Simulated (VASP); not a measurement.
# A first-principles U for FeSb

Aim: the Hubbard U of FeSb from the response of a shell to a shift of its potential. The start is a cell from a database of measured crystal structures.

Main program and level: VASP 6.6.1; PBEsol, spin-polarised from a ferromagnetic start; plane waves and PAW (Fe, Fe, Sb), in the first sound run; inputs show where later runs differ.

Report form: the programs' logs are mostly left out.

The database entry behind the starting cell differs from later determinations by our own check (0.1 to 0.3 % short, probably kX units), so it need not match the best structure at ambient conditions.

## Step 1: The structure

It takes space group P6_3/mmc (No. 194, hexagonal). The conventional cell has a = 4.060 Å, b = 4.060 Å, c = 5.130 Å, α = 90.00°, β = 90.00°, γ = 120.00°. Nearest to Fe lie 2 Fe at 2.56 Å and 6 Sb at 2.67 Å. Sb has 6 Fe at 2.67 Å nearest. Farther neighbours are not listed.

Coordinates:

```xyz
4
Lattice="4.0600 0.0000 0.0000 -2.0300 3.5161 0.0000 0.0000 0.0000 5.1300" Properties=species:S:1:pos:R:3 pbc="T T T"
Fe    0.0000    0.0000    2.5650
Fe    0.0000    0.0000    0.0000
Sb    2.0300    1.1720    3.8475
Sb    0.0000    2.3440    1.2825
```

## Step 2: Ground state

The shifted atom is typed as a species of its own, and density and orbitals are saved as the common start.

INCAR

```
SYSTEM = FeSb
PREC = Accurate
ENCUT = 350
EDIFF = 1E-06
NELM = 150
ISMEAR = 0
SIGMA = 0.05
LREAL = .FALSE.
ALGO = Normal
GGA = PS
NBANDS = 21
ISPIN = 2
MAGMOM = 3 3 0 0
LMAXMIX = 4
LORBIT = 11
LWAVE = .TRUE.
LCHARG = .TRUE.
KPAR = 2
AMIX = 0.2
BMIX = 1E-04
AMIX_MAG = 0.8
BMIX_MAG = 1E-04
```

POSCAR

```
FeSb
1.0
    4.0600000000      0.0000000000      0.0000000000
   -2.0300000000      3.5160631394      0.0000000000
    0.0000000000      0.0000000000      5.1300000000
Fe Fe Sb
1 1 2
Direct
    0.0000000000      0.0000000000      0.5000000000
    0.0000000000      0.0000000000      0.0000000000
    0.6666666667      0.3333333333      0.7500000000
    0.3333333333      0.6666666667      0.2500000000
```

KPOINTS

```
Automatic mesh
0
Gamma
4 4 3
0 0 0
```

Potentials, in the order of the species: Fe, Fe and Sb (PBE family, release 64).

On the command line:

```bash
> mpirun -np 2 vasp_std
```

Wall time 22 s (2 MPI ranks of Intel Xeon Platinum 8488C (Sapphire Rapids), shared host); peak memory 0.35 GiB.

The magnetic state follows from one typed start and may not be the lowest. The k-mesh is coarse for a metal. LASPH is off, so gradient terms of the non-spherical density inside the spheres are left out; for open d or f shells this can shift gaps and moments. The PAW data sets were made with PBE, which is usual practice but a small mismatch for other functionals.

Numbers from this step:

```yaml
electronic_cycles: 17
electrons: 26
free_energy_toten: -26.92 eV
energy_at_zero_smearing: -26.92 eV
fermi_energy: 7.865 eV
moment_of_the_cell_from_the_last_line_of_the_log: 2.999 μB
metallic: yes
```

Spin moment in the PAW sphere by atom:

```csv
atom,spin moment in the PAW sphere (μB)
Fe1,1.62
Fe2,1.62
Sb3,-0.08
Sb4,-0.08
```

## Step 3: Shifted potential, frozen density, alpha -0.2

This step: PBEsol, with a shift of one shell's potential, spin-polarised from a ferromagnetic start; plane waves and PAW (Fe, Fe, Sb) (VASP 6.6.1).

With the density held, the shell's charge shows the bare response.

Changes to INCAR since step 2:

```diff
@@ -15,4 +15,4 @@
 LORBIT = 11
-LWAVE = .TRUE.
-LCHARG = .TRUE.
+LWAVE = .FALSE.
+LCHARG = .FALSE.
 KPAR = 2
@@ -22 +22,7 @@
 BMIX_MAG = 1E-04
+LDAU = .TRUE.
+LDAUTYPE = 3
+LDAUL = 2 -1 -1
+LDAUU = -0.2 0 0
+LDAUJ = -0.2 0 0
+ICHARG = 11
```

POSCAR is that of step 2.

KPOINTS is that of step 2.

The run starts from files that an earlier step left in the folder.

On the command line:

```bash
> mpirun -np 2 vasp_std
```

The job ended after 6.2 s (2 MPI ranks; peak memory 0.34 GiB).

This step gave:

- electronic cycles: 4
- free energy (TOTEN): -25.68 eV
- energy at zero smearing: -25.67 eV
- Fermi energy: 7.973 eV

Spin moment in the PAW sphere by atom:

| atom | spin moment in the PAW sphere (μB) |
| --- | --- |
| Fe1 | 1.81 |
| Fe2 | 1.45 |
| Sb3 | -0.08 |
| Sb4 | -0.08 |

Energy at zero smearing: -25.67174 eV.

## Step 4: Shifted potential, relaxed density, alpha -0.2

With self-consistency the other electrons screen the shift.

Changes to INCAR since step 3:

```diff
@@ -27,2 +27 @@
 LDAUJ = -0.2 0 0
-ICHARG = 11
```

POSCAR is that of step 3.

KPOINTS is that of step 3.

On the command line:

```bash
> mpirun -np 2 vasp_std
```

Elapsed: 14 s, on 2 MPI ranks; peak memory 0.35 GiB; 26 s of CPU time.

This step gave:

```yaml
electronic_cycles: 9
free_energy_toten: -25.65 eV
energy_at_zero_smearing: -25.65 eV
fermi_energy: 7.899 eV
moment_of_the_cell_from_the_last_line_of_the_log: 3.000 μB
```

Spin moment in the PAW sphere by atom:

```
atom  spin moment in the PAW sphere (μB)
 Fe1                                1.67
 Fe2                                1.58
 Sb3                               -0.08
 Sb4                               -0.08
```

Force by atom:

```
atom  x (eV/Å)  y (eV/Å)  z (eV/Å)    size
 Fe1    0.0000    0.0000    0.0000  0.0000
 Fe2    0.0000    0.0000    0.0000  0.0000
 Sb3    0.0000    0.0000    0.0781  0.0781
 Sb4    0.0000    0.0000   -0.0781  0.0781
```

Energy at zero smearing: -25.64501 eV.

The run ends at a pressure of -8.52 GPa, with forces up to 0.078 eV/Å.

## Step 5: Shifted potential, frozen density, alpha -0.1

Changes to INCAR since step 4:

```diff
@@ -25,3 +25,4 @@
 LDAUL = 2 -1 -1
-LDAUU = -0.2 0 0
-LDAUJ = -0.2 0 0
+LDAUU = -0.1 0 0
+LDAUJ = -0.1 0 0
+ICHARG = 11
```

POSCAR is that of step 4.

KPOINTS is that of step 4.

The run starts from files that an earlier step left in the folder.

On the command line:

```bash
> mpirun -np 2 vasp_std
```

Run time: 5.6 s. Hardware: 2 MPI ranks; peak memory 0.34 GiB.

Numbers from this step:

```yaml
electronic_cycles: 3
free_energy_toten: -26.29 eV
energy_at_zero_smearing: -26.29 eV
fermi_energy: 7.915 eV
moment_of_the_cell_from_the_last_line_of_the_log: 2.999 μB
```

Spin moment in the PAW sphere by atom:

```csv
atom,spin moment in the PAW sphere (μB)
Fe1,1.72
Fe2,1.53
Sb3,-0.08
Sb4,-0.08
```

Energy at zero smearing: -26.28842 eV.

## Step 6: Shifted potential, relaxed density, alpha -0.1

Changes to INCAR since step 5:

```diff
@@ -27,2 +27 @@
 LDAUJ = -0.1 0 0
-ICHARG = 11
```

POSCAR is that of step 5.

KPOINTS is that of step 5.

On the command line:

```bash
> mpirun -np 2 vasp_std
```

It took 12 s on 2 MPI ranks; peak memory 0.36 GiB.

Numbers from this step:

- electronic cycles: 8
- energy at zero smearing: -26.28 eV
- Fermi energy: 7.882 eV
- moment of the cell, from the last line of the log: 3 μB

Spin moment in the PAW sphere by atom:

```
atom  spin moment in the PAW sphere (μB)
 Fe1                                1.65
 Fe2                                1.60
 Sb3                               -0.08
 Sb4                               -0.08
```

Energy at zero smearing: -26.28154 eV.

The run ends at a pressure of -8.71 GPa, with forces up to 0.040 eV/Å.

## Step 7: Shifted potential, frozen density, alpha 0.1

Changes to INCAR since step 6:

```diff
@@ -25,3 +25,4 @@
 LDAUL = 2 -1 -1
-LDAUU = -0.1 0 0
-LDAUJ = -0.1 0 0
+LDAUU = 0.1 0 0
+LDAUJ = 0.1 0 0
+ICHARG = 11
```

POSCAR is that of step 6.

KPOINTS is that of step 6.

The run starts from files that an earlier step left in the folder.

On the command line:

```bash
> mpirun -np 2 vasp_std
```

The job ended after 6.2 s (2 MPI ranks; peak memory 0.34 GiB; 11 s of CPU time).

Spin moment in the PAW sphere by atom:

```
atom  spin moment in the PAW sphere (μB)
 Fe1                                1.53
 Fe2                                1.72
 Sb3                               -0.08
 Sb4                               -0.08
```

Energy at zero smearing: -27.56747 eV.

## Step 8: Shifted potential, relaxed density, alpha 0.1

Changes to INCAR since step 7:

```diff
@@ -27,2 +27 @@
 LDAUJ = 0.1 0 0
-ICHARG = 11
```

POSCAR is that of step 7.

KPOINTS is that of step 7.

On the command line:

```bash
> mpirun -np 2 vasp_std
```

Run time: 13 s. Hardware: 2 MPI ranks; peak memory 0.35 GiB.

Energy at zero smearing: -27.56070 eV.

The run ends at a pressure of -9.11 GPa, with forces up to 0.039 eV/Å.

## Step 9: Shifted potential, frozen density, alpha 0.2

Changes to INCAR since step 8:

```diff
@@ -25,3 +25,4 @@
 LDAUL = 2 -1 -1
-LDAUU = 0.1 0 0
-LDAUJ = 0.1 0 0
+LDAUU = 0.2 0 0
+LDAUJ = 0.2 0 0
+ICHARG = 11
```

POSCAR is that of step 8.

KPOINTS is that of step 8.

The WAVECAR or CHGCAR of an earlier step is read.

On the command line:

```bash
> mpirun -np 2 vasp_std
```

Wall time 5.8 s (2 MPI ranks); peak memory 0.34 GiB; 10 s of CPU time.

Spin moment in the PAW sphere by atom:

```
atom  spin moment in the PAW sphere (μB)
 Fe1                                1.44
 Fe2                                1.80
 Sb3                               -0.08
 Sb4                               -0.08
```

Energy at zero smearing: -28.22961 eV.

## Step 10: Shifted potential, relaxed density, alpha 0.2

Changes to INCAR since step 9:

```diff
@@ -27,2 +27 @@
 LDAUJ = 0.2 0 0
-ICHARG = 11
```

POSCAR is that of step 9.

KPOINTS is that of step 9.

On the command line:

```bash
> mpirun -np 2 vasp_std
```

Run time: 11 s. Hardware: 2 MPI ranks; peak memory 0.35 GiB.

Spin moment in the PAW sphere by atom:

```
atom  spin moment in the PAW sphere (μB)
 Fe1                                1.58
 Fe2                                1.66
 Sb3                               -0.08
 Sb4                               -0.08
```

Energy at zero smearing: -28.20338 eV.

The run ends at a pressure of -9.32 GPa, with forces up to 0.079 eV/Å.

## Step 11: Summary

This step: linear-response U, PBEsol; plane waves and PAW (VASP 6.6.1).

No new run; the numbers come from the runs before.

This step gave:

```
bare response          : 1.503 e/eV
screened response      : 0.2030 e/eV
U from linear response : 4.261 eV
```

The electrons in the shell of the shifted atom by potential shift:

```
potential shift (eV)  frozen density (e)  relaxed density (e)
              -0.200                6.07                 6.33
              -0.100                6.21                 6.35
               0.000                6.37                 6.37
               0.100                6.52                 6.39
               0.200                6.66                 6.41
```

## Step 12: Summary of results

| Property | Result |
| --- | --- |
| U from linear response | 4.26 eV |
| bare response | 1.50 e/eV |
| screened response | 0.203 e/eV |

In words: Linear response gives U = 4.3 eV for the d shell of Fe. U = 1/χ − 1/χ₀, with χ the screened and χ₀ the bare slope of the shell's charge; in this program a positive shift raises the charge. The charges are printed to three decimals, which adds noise to both slopes. The value belongs to this projector sphere, magnetic state and cell; a small cell changes it, since the images are shifted too. The bare response exceeds the screened one, as it must for a positive U.

[Lines on the potential files, build, host, timing and source positions are cut from VASP's logs without a mark.]

[Logs are printed without paths, hosts, clocks, repeated set-up lines and the standing remarks that a program may print on its own settings, such as how far it seeks lower states.]

[Hosts, paths, dates, database ids (printed as entryN), source tags and the programs' standing remarks are cut or masked in the printed files.]

[Runs that stopped without an error message from VASP are left out.]

[In band tables of VASP the shares of atoms and orbitals are scaled to a sum of 1 inside the atoms' spheres.]
